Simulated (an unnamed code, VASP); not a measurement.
# I2O5 (P2_1/c) in two plane-wave programs, part 3 of 3

Aim: how closely do two programs agree when they are given the same cell, functional and k mesh? Of the first pair: The structure shown is the start of the unnamed-code relaxation below; VASP solves that cell, so the two are compared at the walk's first step.

VASP 6.6.1 and the unnamed code.

So far. Step 3 (VASP: single point, LDA, start cell, pair 1): The run ends at a pressure of -2.29 GPa, with forces up to 0.30 eV/Å.

## (6) VASP: single point, LDA, relaxed cell, pair 2

Level of this step: LDA; plane waves and PAW (I, O) (VASP).

The same cell, functional (in two slightly different forms), mesh and smearing now go to VASP, with its own data sets.

File INCAR:

```
SYSTEM = I2O5
PREC = Accurate
ENCUT = 600
EDIFF = 1E-06
NELM = 120
ISMEAR = -1
SIGMA = 0.01
LREAL = .FALSE.
ALGO = Normal
GGA = PW92
NBANDS = 108
LORBIT = 11
LWAVE = .FALSE.
LCHARG = .FALSE.
ISIF = 2
LASPH = .TRUE.
GGA_COMPAT = .FALSE.
EFERMI = MIDGAP
KPAR = 4
```

File POSCAR:

```
I2O5
1.0
   10.6871216216      0.0000000000     -0.0770222649
    0.0000000000      4.9275191487      0.0000000000
   -2.4258655967      0.0000000000      7.3901326643
I O
8 20
Direct
    0.3738239212      0.8437295863      0.6426081409
    0.6261760788      0.3437295863      0.8573918591
    0.6261760788      0.1562704137      0.3573918591
    0.3738239212      0.6562704137      0.1426081409
    0.1248729362      0.3608855372      0.7023927204
    0.8751270638      0.8608855372      0.7976072796
    0.8751270638      0.6391144628      0.2976072796
    0.1248729362      0.1391144628      0.2023927204
    0.2500586619      0.5302570781      0.6139971019
    0.7499413381      0.0302570781      0.8860028981
    0.7499413381      0.4697429219      0.3860028981
    0.2500586619      0.9697429219      0.1139971019
    0.3083006705      0.0173898852      0.7979212476
    0.6916993295      0.5173898852      0.7020787524
    0.6916993295      0.9826101148      0.2020787524
    0.3083006705      0.4826101148      0.2979212476
    0.0090855952      0.8475926154      0.1474534282
    0.9909144048      0.3475926154      0.3525465718
    0.9909144048      0.1524073846      0.8525465718
    0.0090855952      0.6524073846      0.6474534282
    0.1966454910      0.0424383138      0.4398799600
    0.8033545090      0.5424383138      0.0601200400
    0.8033545090      0.9575616862      0.5601200400
    0.1966454910      0.4575616862      0.9398799600
    0.4969735199      0.8356130495      0.3451218989
    0.5030264801      0.3356130495      0.1548781011
    0.5030264801      0.1643869505      0.6548781011
    0.4969735199      0.6643869505      0.8451218989
```

File KPOINTS:

```
Automatic mesh
0
Gamma
3 5 4
0 0 0
```

The projector-augmented-wave data sets are I and O (LDA family, release 64).

On the command line:

```bash
$ mpirun -np 4 vasp_std
```

Log:

```text
[banner, memory and clock lines left out]
running    4 mpi-ranks, on    1 nodes
[...]
[... a notice as in an earlier step ...]

 [... a notice as in an earlier step ...]

 LDA part: xc-table for (Slater(with rela. corr.)+PW92), standard interpolation
 POSCAR, INCAR and KPOINTS ok, starting setup
[...]
entering main loop
       N       E                     dE             d eps       ncg     rms          rms(c)
DAV:   1     0.128588688811E+04    0.12859E+04   -0.98788E+04  4536   0.170E+03
DAV:   2    -0.674682191719E+02   -0.13534E+04   -0.13053E+04  5620   0.341E+02
DAV:   3    -0.178098223046E+03   -0.11063E+03   -0.10883E+03  5184   0.101E+02
DAV:   4    -0.181236840449E+03   -0.31386E+01   -0.31166E+01  5760   0.163E+01
[...]
DAV:  16    -0.139908941774E+03    0.69598E-04   -0.30201E-04  5056   0.643E-02    0.360E-02
DAV:  17    -0.139908943885E+03   -0.21109E-05   -0.34026E-05  5400   0.212E-02    0.421E-02
DAV:  18    -0.139908943927E+03   -0.41970E-07   -0.23281E-06  3328   0.559E-03
   1 F= -.13990894E+03 E0= -.13990894E+03  d E =0.000000E+00
```

From OUTCAR (step 6):

```text
  Total       -3.2074553     -2.7992122     -3.2641673      0.0000000      0.0000000      0.0347911
  in kB      -13.2360542    -11.5513768    -13.4700850      0.0000000      0.0000000      0.1435710
  external PRESSURE =     -12.7525053 kB  Pullay stress =       0.0000000 kB

 POSITION                                       TOTAL-FORCE (eV/Angst)
 -----------------------------------------------------------------------------------
      2.43622      4.15749      4.72017        -0.066701      0.001356      0.096403
      4.61210      1.69373      6.28801         0.066701      0.001356     -0.096403
      5.82504      0.77003      2.59294         0.066701     -0.001356     -0.096403
      3.64915      3.23379      1.02510        -0.066701     -0.001356      0.096403
     -0.36938      1.77827      5.18116         0.027062      0.117784      0.056996
      7.41770      4.24203      5.82702        -0.027062      0.117784     -0.056996
      8.63063      3.14925      2.13195        -0.027062     -0.117784     -0.056996
      0.84355      0.68549      1.48609         0.027062     -0.117784      0.056996
      1.18293      2.61285      4.51826        -0.060813      0.036018      0.085957
      5.86539      0.14909      6.48992         0.060813      0.036018     -0.085957
      7.07832      2.31467      2.79485         0.060813     -0.036018     -0.085957
      2.39587      4.77843      0.82319        -0.060813     -0.036018      0.085957
      1.35920      0.08569      5.87300         0.083914     -0.068247     -0.091913
      5.68913      2.54945      5.13518        -0.083914     -0.068247      0.091913
[...]
-----------------------------------------------------------------------------------
    total drift:                                0.000000     -0.000000      0.000000

  FREE ENERGIE OF THE ION-ELECTRON SYSTEM (eV)
  ---------------------------------------------------
  free  energy   TOTEN  =      -139.9089439265 eV

  energy  without entropy=     -139.9089439265  energy(sigma->0) =     -139.90894393

[... 1 part as in an earlier step ...]

[... 2 further parts left out ...]
[key lines of the parts left out:]
E-fermi :   5.5492
```

The run ends at a pressure of -1.28 GPa, with forces up to 0.14 eV/Å.

## (7) Differences

What differs besides the data sets and the points named for the pairs above, as far as they apply: the data sets hold 256 valence electrons in the unnamed code (on its default PAW (the set named soft_2) files) and 176 in VASP; the cutoff is 420 eV in the unnamed code and 600 eV in VASP; the unnamed code's pressure holds a Pulay correction, VASP's none. Total energies have different zeros and are not compared.

The two programs side by side:

```csv
quantity,unnamed code,VASP,difference
pressure (GPa),0.00,-1.28,+1.27
gap on the k mesh (eV),2.660,2.646,+0.014
```

Forces on 7 of the 28 atoms, those with the largest forces and the largest differences (eV/Å; atoms numbered as in POSCAR):

```csv
atom,"unnamed code x, y, z","VASP x, y, z"
I6,"0.004, 0.003, 0.003","-0.027, 0.118, -0.057"
I7,"0.004, -0.003, 0.003","-0.027, -0.118, -0.057"
I8,"-0.004, -0.003, -0.003","0.027, -0.118, 0.057"
O13,"-0.001, 0.000, 0.001","0.084, -0.068, -0.092"
O14,"0.001, 0.000, -0.001","-0.084, -0.068, 0.092"
O15,"0.001, 0.000, -0.001","-0.084, 0.068, 0.092"
O16,"-0.001, 0.000, 0.001","0.084, 0.068, -0.092"
```

The forces differ by 69 meV/Å r.m.s., where the r.m.s. force is 0.001 eV/Å in the unnamed code and 0.069 eV/Å in VASP: the atoms lie near their places of rest in the unnamed code, so a percentage would say little (all taken over all components). A gap on the mesh is an upper bound, since the band edges may lie between its points.

## (8) Summary of results

| Item | Value |
| --- | --- |
| r.m.s. force difference (single point, LDA, start cell, pair 1) | 71 meV/Å |
| r.m.s. force difference (single point, LDA, relaxed cell, pair 2) | 69 meV/Å |
| difference in pressure (single point, LDA, relaxed cell, pair 2) | 1.3 GPa |

In words: The r.m.s. force difference is 71 meV/Å (single point, LDA, start cell, pair 1), beyond the 12 meV/Å picked in this series as the mark of a large difference. The data sets hold unlike numbers of valence electrons (256 in the unnamed code and 176 in VASP), so part of the differences may come from the potentials. What causes the difference of the single point, LDA, start cell, pair 1 pair stays open here. By the marks of this series, far apart in the single point, LDA, relaxed cell, pair 2 pair: the r.m.s. force difference, 69 meV/Å and the difference in pressure, 1.3 GPa. What causes the difference of the single point, LDA, relaxed cell, pair 2 pair stays open here. Such differences can come from data sets, numerical settings and the points named under the comparisons, not from the functional's error against experiment.

[Lines on the potential files, build, host, timing and source positions are cut from VASP's logs without a mark.]

[Logs are printed without paths, hosts, clocks, repeated set-up lines and the standing remarks that a program may print on its own settings, such as how far it seeks lower states.]

[Hosts, paths, dates, database ids (printed as entryN), source tags and the programs' standing remarks are cut or masked in the printed files.]

[VASP runs that did not converge can be left out without a line of their own.]
